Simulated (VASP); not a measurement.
# What goes wrong when Co2Ge is relaxed with a bad input, part 2 of 2

Aim: see how common mistakes in a VASP relaxation show up, on Co2Ge. The starting structure is a computed structure from the Materials Project. The first relaxation on each setting starts from this cell expanded by 3 % in volume.

VASP 6.6.1.

Results so far: reference 11.08 Å³ an atom.

## Step 4: Relaxation with too few electronic steps

Level of this step: PBEsol, spin-polarised from a ferromagnetic start; plane waves and PAW (Ge_d, Co) (VASP).

A slip made on purpose: too few electronic steps. Against step 2 the input has NELM = 4 (also changed: NSW).

Input file INCAR:

```
SYSTEM = Co2Ge
PREC = Accurate
ENCUT = 450
EDIFF = 1E-06
NELM = 4
ISMEAR = 1
SIGMA = 0.15
LREAL = .FALSE.
ALGO = Normal
GGA = PS
NBANDS = 47
ISPIN = 2
MAGMOM = 0 0 2 2 2 2
LASPH = .TRUE.
LMAXMIX = 4
LORBIT = 11
LWAVE = .FALSE.
LCHARG = .FALSE.
KPAR = 8
IBRION = 2
NSW = 30
ISIF = 3
EDIFFG = -0.006
```

Input file POSCAR:

```
Co2Ge
1.0
    4.0449387165      0.0000000000      0.0000000000
   -2.0224693583      3.5030196853      0.0000000000
    0.0000000000      0.0000000000      5.0647061799
Ge Co
2 4
Direct
    0.6666666667      0.3333333333      0.7500000000
    0.3333333333      0.6666666667      0.2500000000
    0.3333333333      0.6666666667      0.7500000000
    0.0000000000      0.0000000000      0.0000000000
    0.0000000000      0.0000000000      0.5000000000
    0.6666666667      0.3333333333      0.2500000000
```

Input file KPOINTS:

```
Automatic mesh
0
Gamma
9 9 6
0 0 0
```

The projector-augmented-wave data sets are Ge_d and Co (PBE family, release 64).

The run is started by

```
mpirun -np 8 vasp_std
```

The program printed:

```text
[... set-up lines as in an earlier step ...]
 entering main loop
       N       E                     dE             d eps       ncg     rms          rms(c)
DAV:   1     0.551546514892E+03    0.55155E+03   -0.23972E+04 11085   0.299E+03
DAV:   2     0.506887730838E+02   -0.50086E+03   -0.46387E+03  9024   0.642E+02
DAV:   3    -0.408542100536E+02   -0.91543E+02   -0.86926E+02  9269   0.187E+02
DAV:   4    -0.460146834796E+02   -0.51605E+01   -0.51371E+01 10189   0.528E+01
 -----------------------------------------------------------------------------
|                                                                             |
|           W    W    AA    RRRRR   N    N  II  N    N   GGGG   !!!           |
|           W    W   A  A   R    R  NN   N  II  NN   N  G    G  !!!           |
|           W    W  A    A  R    R  N N  N  II  N N  N  G       !!!           |
|           W WW W  AAAAAA  RRRRR   N  N N  II  N  N N  G  GGG   !            |
|           WW  WW  A    A  R   R   N   NN  II  N   NN  G    G                |
|           W    W  A    A  R    R  N    N  II  N    N   GGGG   !!!           |
[...]
|     E        R    R   R    R   O     O  R    R      ###     ###     ###     |
|     EEEEEEE  R     R  R     R  OOOOOOO  R     R     ###     ###     ###     |
|                                                                             |
|     Orbital orthonormalization failed in the inversion of matrix            |
|     LAPACK: Routine ZPOTRF failed! kpoint: 1 spin: 1                        |
|                                                                             |
|     Possible solutions for this issue are:                                  |
|     - Please check whether the atoms are too close to each other.           |
|     - Decreasing POTIM might help during relaxations or MDs.                |
|     - Deleting CHGCAR or WAVECAR if incompatible with the structure.        |
|     - Try calculating without symmetrizing (ISYM = 0 or ISYM = -1).         |
|     - As last resort: using a different PAW for some of the atoms.          |
|                                                                             |
|       ---->  I REFUSE TO CONTINUE WITH THIS SICK JOB ... BYE!!! <----       |
|                                                                             |
 -----------------------------------------------------------------------------

1
1
1
1
1
1
1
1
```

The job ended after 26 s (8 MPI ranks of Intel Xeon Platinum 8375C at 2.90GHz (Ice Lake), shared host).

VASP stopped with this message: “Orbital orthonormalization failed in the inversion of matrix LAPACK: Routine ZPOTRF failed! kpoint: 1 spin: 1”.

## Step 5: Relaxation with an ionic step far too long

A slip made on purpose: an ionic step far too long. Against step 2 the input has IBRION = 1 and POTIM = 2 (also changed: NELM and NSW).

INCAR: that of step 4 with these lines changed.

```diff
@@ -4,3 +4,3 @@
 EDIFF = 1E-06
-NELM = 4
+NELM = 60
 ISMEAR = 1
@@ -19,3 +19,3 @@
 KPAR = 8
-IBRION = 2
+IBRION = 1
 NSW = 30
@@ -23 +23,2 @@
 EDIFFG = -0.006
+POTIM = 2
```

POSCAR is that of step 4.

KPOINTS is that of step 4.

The run is started by

```
mpirun -np 8 vasp_std
```

The program printed:

```text
[... set-up lines as in an earlier step ...]
 entering main loop
       N       E                     dE             d eps       ncg     rms          rms(c)
[... 4 cycles as in an earlier step ...]
DAV:   5    -0.461360426532E+02   -0.12136E+00   -0.12133E+00 11765   0.766E+00    0.235E+01
DAV:   6    -0.544550439505E+02   -0.83190E+01   -0.82397E+01 11774   0.988E+01    0.418E+01
DAV:   7    -0.469552194546E+02    0.74998E+01   -0.37080E+01 10009   0.914E+01    0.257E+01
DAV:   8    -0.417459428812E+02    0.52093E+01   -0.11931E+01 10594   0.545E+01    0.105E+01
[...]
DAV:  58    -0.415560674462E+02    0.48245E-03   -0.33762E-04 10084   0.286E-01    0.145E-01
DAV:  59    -0.415556608342E+02    0.40661E-03   -0.51564E-04 11424   0.263E-01    0.142E-01
DAV:  60    -0.415551452061E+02    0.51563E-03   -0.55068E-04 11124   0.308E-01
 [... a notice as in an earlier step ...]

   1 F= -.41555145E+02 E0= -.41555796E+02  d E =-.415551E+02  mag=     2.0264
[...]
2 F= -.80059470E+01 E0= -.80059621E+01  d E =0.335492E+02  mag=     0.0000
[...]
3 F= -.41719471E+02 E0= -.41720315E+02  d E =-.337135E+02  mag=     0.0010
[...]
4 F= -.41739675E+02 E0= -.41739816E+02  d E =-.202036E-01  mag=     0.0005
[...]
hard stop encountered!  aborting job ...
[...]
soft stop encountered!  aborting job ...
   5 F= -.41810564E+02 E0= -.41811005E+02  d E =0.132188E-02  mag=     0.0002
 deleting file STOPCAR
```

Run time: 6.8 min. Hardware: 8 MPI ranks; peak memory 2.8 GiB.

The run was stopped at its time limit, after 5 ionic steps.

## Step 6: Relaxation with too few ionic steps

A slip made on purpose: too few ionic steps. Against step 2 the input has NSW = 2 (also changed: NELM).

INCAR: that of step 5 with these lines changed.

```diff
@@ -19,6 +19,5 @@
 KPAR = 8
-IBRION = 1
-NSW = 30
+IBRION = 2
+NSW = 2
 ISIF = 3
 EDIFFG = -0.006
-POTIM = 2
```

POSCAR is that of step 5.

KPOINTS is that of step 5.

The run is started by

```
mpirun -np 8 vasp_std
```

The program printed:

```text
[... set-up lines as in an earlier step ...]
 entering main loop
       N       E                     dE             d eps       ncg     rms          rms(c)
[... 60 cycles as in an earlier step ...]
 [... a notice as in an earlier step ...]

   1 F= -.41555145E+02 E0= -.41555796E+02  d E =-.415551E+02  mag=     2.0264
[...]
N       E                     dE             d eps       ncg     rms          rms(c)
DAV:   1    -0.609197038606E+02   -0.19364E+02   -0.20959E+02 10659   0.160E+02    0.367E+01
DAV:   2    -0.508402529976E+02    0.10079E+02   -0.72019E+01 10218   0.115E+02    0.226E+01
DAV:   3    -0.506365953681E+02    0.20366E+00   -0.31211E+01 10439   0.118E+02    0.320E+01
DAV:   4    -0.431888920586E+02    0.74477E+01   -0.14278E+01 10521   0.706E+01    0.120E+01
[...]
DAV:  10    -0.414463948220E+02    0.12879E-03   -0.68417E-04  9565   0.362E-01    0.681E-02
DAV:  11    -0.414463850320E+02    0.97900E-05   -0.60724E-05 12896   0.820E-02    0.255E-02
DAV:  12    -0.414463847651E+02    0.26689E-06   -0.86524E-06  9919   0.252E-02
   2 F= -.41446385E+02 E0= -.41445910E+02  d E =0.108760E+00  mag=     0.0082
 trial-energy change:    0.108760  1 .order    0.219256   -1.010868    1.449380
 step:   0.4781(harm=  0.4109)  dis= 0.00000  next Energy=   -41.808880 (dE=-0.254E+00)
```

Wall time 4.3 min (8 MPI ranks); peak memory 2.8 GiB.

From OUTCAR (step 6):

```text
  Total       10.1196533     10.1196533      7.4655613     -0.0000000      0.0000000      0.0000000
  in kB      265.1818442    265.1818442    195.6323255     -0.0000000      0.0000000      0.0000000
  external PRESSURE =     241.9986713 kB  Pullay stress =       0.0000000 kB

 POSITION                                       TOTAL-FORCE (eV/Angst)
 -----------------------------------------------------------------------------------
      1.91396      1.10503      3.61358        -0.000000     -0.000000      0.000000
     -0.00000      2.21005      1.20453         0.000000      0.000000      0.000000
     -0.00000      2.21005      3.61358        -0.000000      0.000000      0.000000
     -1.91396      3.31508     -0.00000         0.000000     -0.000000      0.000000
     -1.91396      3.31508      2.40905         0.000000     -0.000000      0.000000
      1.91396      1.10503      1.20453         0.000000      0.000000      0.000000
 -----------------------------------------------------------------------------------
    total drift:                                0.000000     -0.000000      0.000000

  FREE ENERGIE OF THE ION-ELECTRON SYSTEM (eV)
  ---------------------------------------------------
  free  energy   TOTEN  =       -41.4463847651 eV

  energy  without entropy=      -41.4449608068  energy(sigma->0) =      -41.44591011

 magnetization (x)
# of ion       s       p       d       tot
------------------------------------------
    1       -0.000  -0.000  -0.000  -0.000
    2       -0.000  -0.000  -0.000  -0.000
    3        0.000   0.000   0.002   0.002
    4       -0.000  -0.000   0.002   0.002
    5       -0.000  -0.000   0.002   0.002
    6        0.000   0.000   0.002   0.002
--------------------------------------------------
tot         -0.000  -0.000   0.009   0.008

[... 1 part as in an earlier step ...]

[... 2 further parts left out ...]
[key lines of the parts left out:]
E-fermi :  12.1500
```

The relaxation used up its 2 ionic steps (NSW) before forces and stress met EDIFFG.

## Step 7: Relaxation with spin polarisation switched off

A slip made on purpose: spin polarisation switched off. Against step 2 the input has no ISPIN and no MAGMOM (also changed: NBANDS and LMAXMIX). This run starts from the cell of an earlier relaxation, which isn't shown; the restart sets up the plane waves anew.

Input file INCAR:

```
SYSTEM = Co2Ge
PREC = Accurate
ENCUT = 450
EDIFF = 1E-06
NELM = 100
ISMEAR = 1
SIGMA = 0.15
LREAL = .FALSE.
ALGO = Normal
GGA = PS
NBANDS = 39
LASPH = .TRUE.
LORBIT = 11
LWAVE = .FALSE.
LCHARG = .FALSE.
KPAR = 8
IBRION = 2
NSW = 50
ISIF = 3
EDIFFG = -0.006
```

POSCAR: that of step 6 with these lines changed.

```diff
@@ -2,5 +2,5 @@
 1.0
-    4.0449387165      0.0000000000      0.0000000000
-   -2.0224693583      3.5030196853      0.0000000000
-    0.0000000000      0.0000000000      5.0647061799
+    3.9473733455      0.0000000000      0.0000000000
+   -1.9736866728      3.4185255955      0.0000000000
+    0.0000000000      0.0000000000      4.9287480005
 Ge Co
```

KPOINTS is that of step 6.

The run is started by

```
mpirun -np 8 vasp_std
```

The program printed:

```text
[... set-up lines as in an earlier step ...]
 entering main loop
       N       E                     dE             d eps       ncg     rms          rms(c)
DAV:   1     0.564128864492E+03    0.56413E+03   -0.24949E+04  4241   0.365E+03
DAV:   2     0.511705107379E+02   -0.51296E+03   -0.49093E+03  3744   0.756E+02
DAV:   3    -0.420457620325E+02   -0.93216E+02   -0.88606E+02  3800   0.229E+02
DAV:   4    -0.469533972359E+02   -0.49076E+01   -0.48680E+01  4376   0.616E+01
[...]
DAV:  15    -0.418206277820E+02   -0.60122E-05   -0.11216E-04  4901   0.858E-02    0.260E-02
DAV:  16    -0.418206249662E+02    0.28158E-05   -0.75226E-06  4305   0.356E-02    0.135E-02
DAV:  17    -0.418206241516E+02    0.81454E-06   -0.13329E-06  2243   0.137E-02
   1 F= -.41820624E+02 E0= -.41820861E+02  d E =-.418206E+02
[...]
N       E                     dE             d eps       ncg     rms          rms(c)
DAV:   1    -0.418212237415E+02   -0.59878E-03   -0.93026E-03  3954   0.129E+00    0.185E-01
DAV:   2    -0.418210468196E+02    0.17692E-03   -0.37725E-03  4201   0.784E-01    0.182E-01
DAV:   3    -0.418215204133E+02   -0.47359E-03   -0.28237E-03  4680   0.107E+00    0.358E-01
DAV:   4    -0.418206766727E+02    0.84374E-03   -0.13420E-03  4633   0.776E-01    0.450E-02
DAV:   5    -0.418206459618E+02    0.30711E-04   -0.16898E-04  4312   0.122E-01    0.199E-02
DAV:   6    -0.418206408896E+02    0.50722E-05   -0.22185E-05  4612   0.579E-02    0.760E-03
DAV:   7    -0.418206408549E+02    0.34714E-07   -0.26824E-06  2854   0.221E-02
   2 F= -.41820641E+02 E0= -.41820869E+02  d E =-.167032E-04
 trial-energy change:   -0.000017  1 .order   -0.000024   -0.000035   -0.000013
 step:   1.5653(harm=  1.5653)  dis= 0.00000  next Energy=   -41.820651 (dE=-0.272E-04)
 reached required accuracy - stopping structural energy minimisation
```

It took 37 s on 8 MPI ranks; peak memory 1.9 GiB.

From OUTCAR (step 7):

```text
  Total       -0.0099134     -0.0099134     -0.0270512      0.0000000      0.0000000     -0.0000000
  in kB       -0.2390223     -0.2390223     -0.6522345      0.0000000      0.0000000     -0.0000000
  external PRESSURE =      -0.3767597 kB  Pullay stress =       0.0000000 kB

 POSITION                                       TOTAL-FORCE (eV/Angst)
 -----------------------------------------------------------------------------------
      1.97301      1.13912      3.69577        -0.000000      0.000000      0.000000
     -0.00000      2.27824      1.23192         0.000000     -0.000000     -0.000000
     -0.00000      2.27824      3.69577         0.000000      0.000000      0.000000
      0.00000      0.00000      0.00000         0.000000      0.000000      0.000000
      0.00000      0.00000      2.46385         0.000000      0.000000      0.000000
      1.97301      1.13912      1.23192         0.000000     -0.000000      0.000000
 -----------------------------------------------------------------------------------
    total drift:                               -0.000000      0.000000     -0.000000

  FREE ENERGIE OF THE ION-ELECTRON SYSTEM (eV)
  ---------------------------------------------------
  free  energy   TOTEN  =       -41.8206408549 eV

  energy  without entropy=      -41.8213243197  energy(sigma->0) =      -41.82086868

[... 1 part as in an earlier step ...]

[... 3 further parts left out ...]
[key lines of the parts left out:]
E-fermi :  10.8501
```

With spin polarisation switched off the cell ends at 11.075 Å³ an atom, -0.02 % from the reference.

## Step 8: All runs side by side

| run | ended | volume (Å³/atom) | change (%) | pressure left (GPa) | core minutes |
| --- | --- | --- | --- | --- | --- |
| reference | converged | 11.077 | - | 0.06 | 54.4 |
| a cutoff far too low | stopped by VASP | - | - | - | 3.33 |
| too few electronic steps | stopped by VASP | - | - | - | 3.47 |
| an ionic step far too long | cut off by time | - | - | - | 54.5 |
| too few ionic steps | not converged | - | - | - | 34.4 |
| spin polarisation switched off | converged | 11.075 | -0.02 | -0.04 | 23.3 |

Core minutes are wall time times ranks, summed over the relaxations behind a row (those for a bulk modulus apart), on shared hosts.

## Step 9: Outcome

```
volume of the reference                                      : 11.08 Å³/atom
volume against the reference, spin polarisation switched off : -0.02 %
run with a cutoff far too low                                : stopped by VASP
run with too few electronic steps                            : stopped by VASP
run with an ionic step far too long                          : cut off by time
run with too few ionic steps                                 : not converged
```

VASP stopped by itself in the runs with a cutoff far too low and too few electronic steps. The run with too few ionic steps didn't converge. The run with an ionic step far too long was cut off by time, so it gives no result to compare. Little came of spin polarisation switched off in this material. The reference holds hardly any moment itself, so leaving spin out changes little against it; other magnetic starts weren't tried. The reference was restarted once and some of the runs with a slip weren't, so their cells may not have settled fully. Further runs on this material are not shown.

[Lines on the potential files, build, host, timing and source positions are cut from VASP's logs without a mark.]

[Logs are printed without paths, hosts, clocks, repeated set-up lines and the standing remarks that a program may print on its own settings, such as how far it seeks lower states.]

[Hosts, paths, dates, database ids (printed as entryN), source tags and the programs' standing remarks are cut or masked in the printed files.]
